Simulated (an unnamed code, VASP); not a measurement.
# PbS in two plane-wave programs

Aim: how closely do two programs agree when they are given the same cell, functional and k mesh? The cell comes out of the VASP series on this material, whose earlier steps may have relaxed, scaled or displaced it; both programs get it as it stands.

Method: plane waves, with VASP 6.6.1 beside it; single point at LDA, single point at LDA, spin-orbit coupling and band structure at LDA, in the unnamed code.

## 1. Starting point

Symmetry: R3m, No. 160, trigonal system. Conventional cell: a = 4.225 Å, b = 4.225 Å, c = 10.356 Å, α = 90.00°, β = 90.00°, γ = 120.00°. Pb has 6 S at 2.96 to 3.02 Å nearest. S has 6 Pb at 2.96 to 3.02 Å nearest. Farther neighbours and most contacts between anions are not listed.

Structure file:

```xyz
2
Lattice="2.1127 1.2197 3.4519 -2.1127 1.2197 3.4519 0.0000 -2.4395 3.4519" Properties=species:S:1:pos:R:3 pbc="T T T"
Pb    0.0000    0.0000    0.2013
S     0.0000    0.0000    5.4364
```

## 2. VASP: single point, LDA

With cell and atoms fixed, the geometry can't cause a difference; cores, projectors, grids and the points listed under the comparison can.

Lines of VASP's logs that name or quote its potential files are left out.

INCAR

```
SYSTEM = PbS
PREC = Accurate
ENCUT = 400
EDIFF = 1E-08
NELM = 100
ISMEAR = 0
SIGMA = 0.02
LREAL = .FALSE.
ALGO = Normal
GGA = CA
NBANDS = 16
LORBIT = 11
LWAVE = .FALSE.
LCHARG = .FALSE.
KPAR = 4
```

POSCAR

```
PbS
1.0
    2.1126620170      1.2197459840      3.4519160000
   -2.1126620170      1.2197459840      3.4519160000
    0.0000000000     -2.4394919680      3.4519160000
Pb S
1 1
Direct
    0.0194340000      0.0194340000      0.0194340000
    0.5249640000      0.5249640000      0.5249640000
```

KPOINTS

```
Automatic mesh
0
Gamma
8 8 8
0 0 0
```

KPOINTS_OPT

```
points round the band edges
26
Reciprocal
  0.5000000000  -0.0000000000   0.0000000000 1
  0.5000000000  -0.0000000000   0.0000000000 1
  0.4973100752   0.0026899248   0.0000000000 1
  0.5026899248  -0.0026899248  -0.0000000000 1
  0.4984469712  -0.0015530288   0.0031060576 1
  0.5015530288   0.0015530288  -0.0031060576 1
  0.4956048840  -0.0043951160  -0.0043951160 1
  0.5043951160   0.0043951160   0.0043951160 1
  0.4899127819   0.0100872181   0.0000000000 1
  0.5100872181  -0.0100872181  -0.0000000000 1
  0.4941761419  -0.0058238581   0.0116477162 1
  0.5058238581   0.0058238581  -0.0116477162 1
  0.4835183152  -0.0164816848  -0.0164816848 1
  0.5164816848   0.0164816848   0.0164816848 1
  0.4973100752   0.0026899248   0.0000000000 1
  0.5026899248  -0.0026899248  -0.0000000000 1
  0.4984469712  -0.0015530288   0.0031060576 1
  0.5015530288   0.0015530288  -0.0031060576 1
  0.4956048840  -0.0043951160  -0.0043951160 1
  0.5043951160   0.0043951160   0.0043951160 1
  0.4899127819   0.0100872181   0.0000000000 1
  0.5100872181  -0.0100872181  -0.0000000000 1
  0.4941761419  -0.0058238581   0.0116477162 1
  0.5058238581   0.0058238581  -0.0116477162 1
  0.4835183152  -0.0164816848  -0.0164816848 1
  0.5164816848   0.0164816848   0.0164816848 1
```

The projector-augmented-wave data sets are Pb_d and S (LDA family, release 64).

The run is started by

```
$ mpirun -np 4 vasp_std
```

Numbers of over 12 decimals in the logs are rounded to 6 here.

What it wrote:

```text
[banner, memory and clock lines left out]
running    4 mpi-ranks, on    1 nodes
 distrk:  each k-point on    1 cores,    4 groups
 distr:  one band on    1 cores,    1 groups

 POSCAR found type information on POSCAR PbS
 POSCAR found :  2 types and       2 ions
 LDA part: xc-table for (Slater(with rela. corr.)+CA(PZ))
 , standard interpolation
 POSCAR, INCAR and KPOINTS ok, starting setup
 FFT: planning ... GRIDC
 FFT: planning ... GRID_SOFT
 FFT: planning ... GRID
 WAVECAR not read
 entering main loop
       N       E                     dE             d eps       ncg     rms          rms(c)
DAV:   1     0.140838676265E+03    0.14084E+03   -0.82202E+03  2080   0.112E+03
DAV:   2    -0.203538313950E+00   -0.14104E+03   -0.13690E+03  2304   0.298E+02
DAV:   3    -0.102141211982E+02   -0.10011E+02   -0.99586E+01  2752   0.841E+01
DAV:   4    -0.104210707476E+02   -0.20695E+00   -0.20691E+00  2624   0.145E+01
DAV:   5    -0.104303563999E+02   -0.92857E-02   -0.92853E-02  3032   0.274E+00    0.432E+00
DAV:   6    -0.997067509580E+01    0.45968E+00   -0.14672E+00  3232   0.825E+00    0.304E+00
DAV:   7    -0.996360818624E+01    0.70669E-02   -0.10417E-01  2672   0.169E+00    0.169E+00
DAV:   8    -0.995966976443E+01    0.39384E-02   -0.11994E-02  2680   0.109E+00    0.230E-01
DAV:   9    -0.995931403527E+01    0.35573E-03   -0.24513E-03  3192   0.376E-01    0.803E-02
DAV:  10    -0.995933711954E+01   -0.23084E-04   -0.14557E-04  2552   0.722E-02    0.495E-02
DAV:  11    -0.995933379021E+01    0.33293E-05   -0.14971E-05  2936   0.415E-02    0.844E-03
DAV:  12    -0.995933371858E+01    0.71632E-07   -0.72813E-07  2992   0.109E-02    0.351E-03
DAV:  13    -0.995933369438E+01    0.24202E-07   -0.17671E-07  2576   0.218E-03    0.102E-03
DAV:  14    -0.995933369715E+01   -0.27701E-08   -0.86151E-09  2184   0.901E-04
   1 F= -.99593337E+01 E0= -.99593337E+01  d E =-.112977E-25
 Start KPOINTS_OPT (optional k-point list driver)
k-point batch [1-26\26]
       N       E                     dE             ncg
DAV:   1     0.201946138582E+04   -0.12256E+05      840
DAV:   2    -0.151745893413E+04   -0.35369E+04      952
DAV:   3    -0.177453675239E+04   -0.25708E+03     1136
DAV:   4    -0.177992668117E+04   -0.53899E+01     1032
DAV:   5    -0.178016097296E+04   -0.23429E+00     1240
DAV:   6    -0.178017083119E+04   -0.98582E-02     1152
DAV:   7    -0.178017088668E+04   -0.55484E-04     1208
DAV:   8    -0.178017088781E+04   -0.11268E-05     1224
DAV:   9    -0.178017088781E+04   -0.62271E-08      952
```

Hardware: 4 MPI ranks of AMD EPYC 9R45 (Zen 5), shared host.

From OUTCAR (step 2):

```text
ion  position               nearest neighbor table
   1  0.019  0.019  0.019-   2 2.96   2 2.96   2 2.96   2 3.02   2 3.02   2 3.02
   2  0.525  0.525  0.525-   1 2.96   1 2.96   1 2.96   1 3.02   1 3.02   1 3.02

  LATTYP: Found a trigonal (rhomboedric) cell.
 ALAT       =     4.2269191067
 COS(alpha) =     0.5003772895

 Subroutine GETGRP returns: Found  6 space group operations
 (whereof  6 operations were pure point group operations)

The static configuration has the point symmetry C_3v.

 Found     65 irreducible k-points:

   k-points           NKPTS =     65   k-points in BZ     NKDIM =     65   number of bands    NBANDS=     16

   dimension x,y,z NGX =    28 NGY =   28 NGZ =   28
   dimension x,y,z NGXF=    56 NGYF=   56 NGZF=   56

   ENCUT  =  400.0 eV  29.40 Ry    5.42 a.u.   6.89  6.89  6.89*2*pi/ulx,y,z

   NELECT =      20.0000    total number of electrons

 k-points in reciprocal lattice and weights: Automatic mesh
   0.00000000  0.00000000  0.00000000       0.002
   0.12500000  0.00000000  0.00000000       0.012
   0.25000000  0.00000000  0.00000000       0.012
   0.37500000  0.00000000 -0.00000000       0.012
   0.50000000  0.00000000  0.00000000       0.006
   0.12500000  0.12500000  0.00000000       0.012
   0.25000000  0.12500000  0.00000000       0.023
   0.37500000  0.12500000  0.00000000       0.023
   0.50000000  0.12500000  0.00000000       0.023
[...]
-0.37500000  0.50000000  0.37500000       0.012
   0.50000000  0.50000000  0.50000000       0.002

 average (electrostatic) potential at core
       1 -91.9303       2 -86.2898

 E-fermi :   5.4310

 k-point     1 :       0.0000    0.0000    0.0000
  band No.  band energies     occupation
    ...
      6      -8.0742      2.00000
      7      -0.8221      2.00000
      8       3.2447      2.00000
      9       3.2447      2.00000
     10       3.2485      2.00000
     11      10.2695      0.00000
     12      10.2944      0.00000
     13      10.2944      0.00000
     14      12.0070      0.00000
     15      12.0070      0.00000
    ...

 k-point     2 :       0.1250    0.0000    0.0000
  band No.  band energies     occupation
    ...
      6      -7.9426      2.00000
      7      -1.2388      2.00000
      8       3.2846      2.00000
      9       3.2875      2.00000
     10       3.5464      2.00000
     11       9.1155      0.00000
     12       9.5715      0.00000
     13       9.5725      0.00000
     14      11.8799      0.00000
     15      12.3604      0.00000
    ...

 k-point     3 :       0.2500    0.0000    0.0000
  band No.  band energies     occupation
    ...
      6      -7.5764      2.00000
      7      -2.1560      2.00000
      8       3.3986      2.00000
      9       3.4018      2.00000
     10       4.1480      2.00000
     11       7.5310      0.00000
     12       8.4100      0.00000
     13       8.4121      0.00000
     14      12.0325      0.00000
     15      13.2029      0.00000
    ...

  Total       -1.2233650     -1.2233650     -1.2167133      0.0000000      0.0000000      0.0000000
  in kB      -36.7244879    -36.7244879    -36.5248070      0.0000000      0.0000000      0.0000000
  external PRESSURE =     -36.6579276 kB  Pullay stress =       0.0000000 kB

  energy-cutoff  :      400.00
  volume of cell :       53.37
      direct lattice vectors                 reciprocal lattice vectors
     2.112662017  1.219745984  3.451916000     0.236668239  0.136640472  0.096564729
    -2.112662017  1.219745984  3.451916000    -0.236668239  0.136640472  0.096564729
     0.000000000 -2.439491968  3.451916000     0.000000000 -0.273280943  0.096564729

 POSITION                                       TOTAL-FORCE (eV/Angst)
 -----------------------------------------------------------------------------------
      0.00000      0.00000      0.20125         0.000000      0.000000     -0.003481
      0.00000      0.00000      5.43639         0.000000      0.000000      0.003481
 -----------------------------------------------------------------------------------
    total drift:                                0.000000     -0.000000      0.000421

  FREE ENERGIE OF THE ION-ELECTRON SYSTEM (eV)
  ---------------------------------------------------
  free  energy   TOTEN  =        -9.9593336971 eV

  energy  without entropy=       -9.9593336971  energy(sigma->0) =       -9.95933370

 total charge
# of ion       s       p       d       tot
------------------------------------------
    1        1.480   0.515   9.838  11.834
    2        1.351   2.306   0.000   3.657
--------------------------------------------------
tot          2.832   2.821   9.838  15.491

[... 3 further parts left out ...]
```

The run ends at a pressure of -3.67 GPa, with forces up to 0.0035 eV/Å.

## 3. The unnamed code: single point, LDA

The unnamed code runs on its default PAW (the set named soft_2) files.

The same cell, functional (in two slightly different forms), mesh and smearing now go to the unnamed code, which takes its cutoff from its data sets.

input.yaml

```yaml
crystal:
  lattice:
    - [2.112662017, 1.219745984, 3.451916]
    - [-2.112662017, 1.219745984, 3.451916]
    - [0.0, -2.439491968, 3.451916]
  atoms:
    - { symbol: Pb, position: [0.019434, 0.019434, 0.019434] }
    - { symbol: S, position: [0.524964, 0.524964, 0.524964] }
hamiltonian:
  xc: lda
  pseudopotentials: { kind: paw }
kpoints:
  mp_grid: { grid: [8, 8, 8] }
scf:
  occupations: { method: gaussian, width: 0.02 }
  n_extra_bands: 4
output:
  forces: true
  stress: true
  eigenvalues: true
```

The run is started by

```
$ dft run input.yaml --threads 2 --pin off --max-ram 4608MiB --backend cpu --events-out ev --progress --plain --runs-dir out
```

What it wrote:

```text
scf.n_extra_bands = 4 over 10 filled bands (N_el = 20.0): the run solves 14 bands
Engine: dft, aarch64-unknown-linux-gnu
Pseudopotentials: kind: paw
Pseudopotential: Pb, paw, valence charge 14, recommended cutoff 420 eV (normal), Pb.paw
Pseudopotential: S, paw, valence charge 6, recommended cutoff 420 eV (normal), S.paw
Functional definition: SPW92
  exchange = slater_x
  correlation = pw_c
Crystal: 2 atoms, lattice volume = 53.372 Å³
Basis set: ecut = 420 eV, 1037 PW (Γ)
Bands: 14, of which v1, the nominal top of the filled ones, is band 10 counted from 1 (9 counted from 0)
Symmetry: 6 space group operations
Space group: R3m (ITA 160), of the structure as read, at distance tolerance 3.8e-5 Å
k-points: 65 of 512 (time reversal used)
Non-local potential: Pb, projectors of the file, l = 0: 2, l = 1: 2, l = 2: 2, l = 3: 2
Non-local potential: S, projectors of the file, l = 0: 2, l = 1: 2, l = 2: 2
PAW form: soft (Blöchl's): semilocal exchange-correlation on the pseudo side does not see the compensation charge
PAW frozen core: Pb, regenerated for the run's functional, and the local potential with it (the file was generated under x = pbe(κ = 0.804, μ = 0.219515), c = pbe(β = 0.066725))
PAW frozen core: S, regenerated for the run's functional, and the local potential with it (the file was generated under x = pbe(κ = 0.804, μ = 0.219515), c = pbe(β = 0.066725))
PAW one-centre angular grid: Pb, 590 points (default); XC on 64 Gauss nodes
PAW one-centre angular grid: S, 110 points (default); XC on 64 Gauss nodes
Initial density: superposition of atomic densities (neutral atoms: chi_scale 0, normalization atom), corrected by the library's trained network
Initial wavefunctions: pseudopotential atomic-orbital guess
Functional: x = slater, c = lda
SCF iter   1: F=—  HF=-12472.921360 eV  |F-HF|=—  |Δ(HF+E_count)|=         —  Δρ=5.58e-3  dr2=2.36e-2  ethr=1.77e-3  ⟨swp⟩=6.4  Hψ=5543  notcnv=0
preconditioner: auto → none  [insulator: Δε(μ)=0.264 eV  Ē_g=15.214 eV  σ=0.020 eV  W_gap=1.00  n_scr=14 (ndim 8)  ℏωp=22.7 eV  f_vac=0.001  D(μ)=0.00/eV (n_scr^D=0)  ε∞_Penn≈3.2]
SCF iter   2: F=—  HF=-12472.914027 eV  |F-HF|=—  |Δ(HF+E_count)|=   7.33e-3  Δρ=2.48e-3  dr2=5.03e-3  ethr=1.18e-4  ⟨swp⟩=2.1  Hψ=1678  notcnv=0
SCF iter   3: F=—  HF=-12472.912522 eV  |F-HF|=—  |Δ(HF+E_count)|=   1.50e-3  Δρ=2.85e-4  dr2=5.60e-5  ethr=2.52e-5  ⟨swp⟩=2.2  Hψ=1258  notcnv=0
SCF iter   4: F=—  HF=-12472.912514 eV  |F-HF|=—  |Δ(HF+E_count)|=   8.14e-6  Δρ=8.73e-5  dr2=5.62e-6  ethr=2.80e-7  ⟨swp⟩=3.0  Hψ=1556  notcnv=0
SCF iter   5: F=—  HF=-12472.912512 eV  |F-HF|=—  |Δ(HF+E_count)|=   1.87e-6  Δρ=2.49e-5  dr2=1.54e-7  ethr=2.81e-8  ⟨swp⟩=2.0  Hψ=1560  notcnv=0
SCF iter   6: F=-12472.912512 eV  HF=-12472.912512 eV  |F-HF|=5.59e-9  |Δ(HF+E_count)|=   1.16e-7  Δρ=5.68e-6  dr2=1.43e-8  ethr=5.00e-10  ⟨swp⟩=5.1  Hψ=4084  notcnv=0
SCF 1 converged in 6 iterations: F = -12472.912512 eV  dr2 = 1.43e-8
  greatest PAW one-centre occupation: 0.982 electrons in one spin orbital (limit 2), on the Pb atom at site 0 (counted from 0), in its partial waves of l = 2
SCF converged after 6 iterations
Free energy (F): -12472.912512 eV
Harris-Foulkes:  -12472.912512 eV  (|F-HF|=5.59e-9)
Internal energy: -12472.912512 eV  (E = F + TS)
E sigma→0 (E₀):  -12472.912512 eV
Fermi energy:    7.892695 eV
--- Per-component energies (eV) ---
  E_band       = -66.363754
  E_kinetic    = 393.251282
  E_local      = -1243.294895  (includes V_loc(G=0)·N_el)
  E_nonlocal   = 383.567720
  E_hartree    = 479.587195
  E_xc         = -315.401185
  E_vxc        = -221.104003  (∫ρ·V_xc dr)
  E_paw        = -10668.927028  (= ΣΔE_a)
  E_vpaw       = -337.953643  (= ΣTr[D̂ρ^β])
  E_aug_tail   = 0.000046  (compensation charges beyond the density's cutoff)
  E_ewald      = -1501.771131
  E_core_change = 0.075484  (= ΣΔE_core)
  E_smearing   = -0.000000  (= −TS)
  E_closure    = 0.000000  (closes the sum)
  Σ components = -12472.912512   (vs F -12472.912512, Δ=0.00e0)
--- Forces (eV/Å), atoms counted from 1 ---
  atom   1  Pb     0.00000000     0.00000000    -0.00524584
  atom   2  S      0.00000000    -0.00000000     0.00524537
  max |Σ_I F_I| component: 4.77e-7 eV/Å
--- Stress (GPa, compression-positive) ---
       -3.715416       0.000000       0.000000
        0.000000      -3.715416       0.000000
        0.000000       0.000000      -3.693754
  P = ⅓ Tr σ = -3.7082 GPa (-37.082 kbar)
--- Band table (eV; the first three rows and the last of 65) ---
  k-point 0: bands = [... 6 lower, 1.6107, 5.7358, 5.7358, 5.7396, 12.7481, 12.7729, 12.7729, 14.4748]
  k-point 1: bands = [... 6 lower, 1.1996, 5.7759, 5.7788, 6.0314, 11.5925, 12.0494, 12.0504, 14.3580]
  k-point 2: bands = [... 6 lower, 0.2900, 5.8905, 5.8937, 6.6244, 10.0074, 10.8890, 10.8911, 14.5150]
  k-point 64: bands = [... 6 lower, -1.0406, 6.1229, 6.1229, 7.6852, 8.1001, 9.6648, 9.6648, 16.2245]
```

The job ended after 4.3 s (2 threads of Arm Neoverse N1, shared host; peak memory 0.33 GiB; 8.1 s of CPU time).

In the SCF lines HF is the Harris–Foulkes energy and dr2 the Hartree energy of the density residual, in eV; the loop may stop once dr2 is under the threshold and the program's other checks hold. Hψ counts applications of the Hamiltonian.

The run ends at a pressure of -3.71 GPa, with forces up to 0.0052 eV/Å.

## 4. Comparison

Known differences besides the PAW data sets themselves: the two LDA forms differ slightly; the cutoff is 420 eV in the unnamed code and 400 eV in VASP; the unnamed code makes its cores anew for this functional, VASP keeps those of its LDA data sets. Total energies have different zeros and are not compared.

Compared:

```csv
quantity,unnamed code,VASP,difference
pressure (GPa),-3.71,-3.67,-0.04
gap on the k mesh (eV),0.327,0.305,+0.022
```

The unnamed code's pressure holds a Pulay correction of 0.02 GPa; VASP's holds none.

(Part 1 of 2 ends here.)

[Lines on the potential files, build, host, timing and source positions are cut from VASP's logs without a mark.]

[Logs are printed without paths, hosts, clocks, repeated set-up lines and the standing remarks that a program may print on its own settings, such as how far it seeks lower states.]

[Hosts, paths, dates, database ids (printed as entryN), source tags and the programs' standing remarks are cut or masked in the printed files.]
